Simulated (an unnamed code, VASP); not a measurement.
TlS: VASP beside the unnamed code

```
CELL_PARAMETERS angstrom
3.54704 0.00000 0.00000
0.00000 3.54704 0.00000
0.00000 0.00000 3.54704
ATOMIC_POSITIONS crystal
Tl 0.50000 0.50000 0.50000
S 0.00000 0.00000 0.00000
```

Alike in both runs: task single point; functional PBEsol; k mesh 7 × 7 × 7; occupations fermi-dirac, width 0.05 eV; no spin polarisation.

```csv
,VASP,unnamed code
version,VASP 6.6.1,unnamed code
potentials or method,"VASP PAW PBE potentials, release 64 (Tl_d, S), cutoff 500 eV","plane waves, PAW"
valence electrons in the cell,19,19
```

|  | VASP | unnamed code | unnamed code less VASP |
| --- | --- | --- | --- |
| pressure (GPa) | -1.7 | -1.6 | +0.01 |

VASP's potentials were made for PBE, not for PBEsol. The unnamed code's warnings: stress scf threshold loose.

Spin-orbit coupling is off throughout.
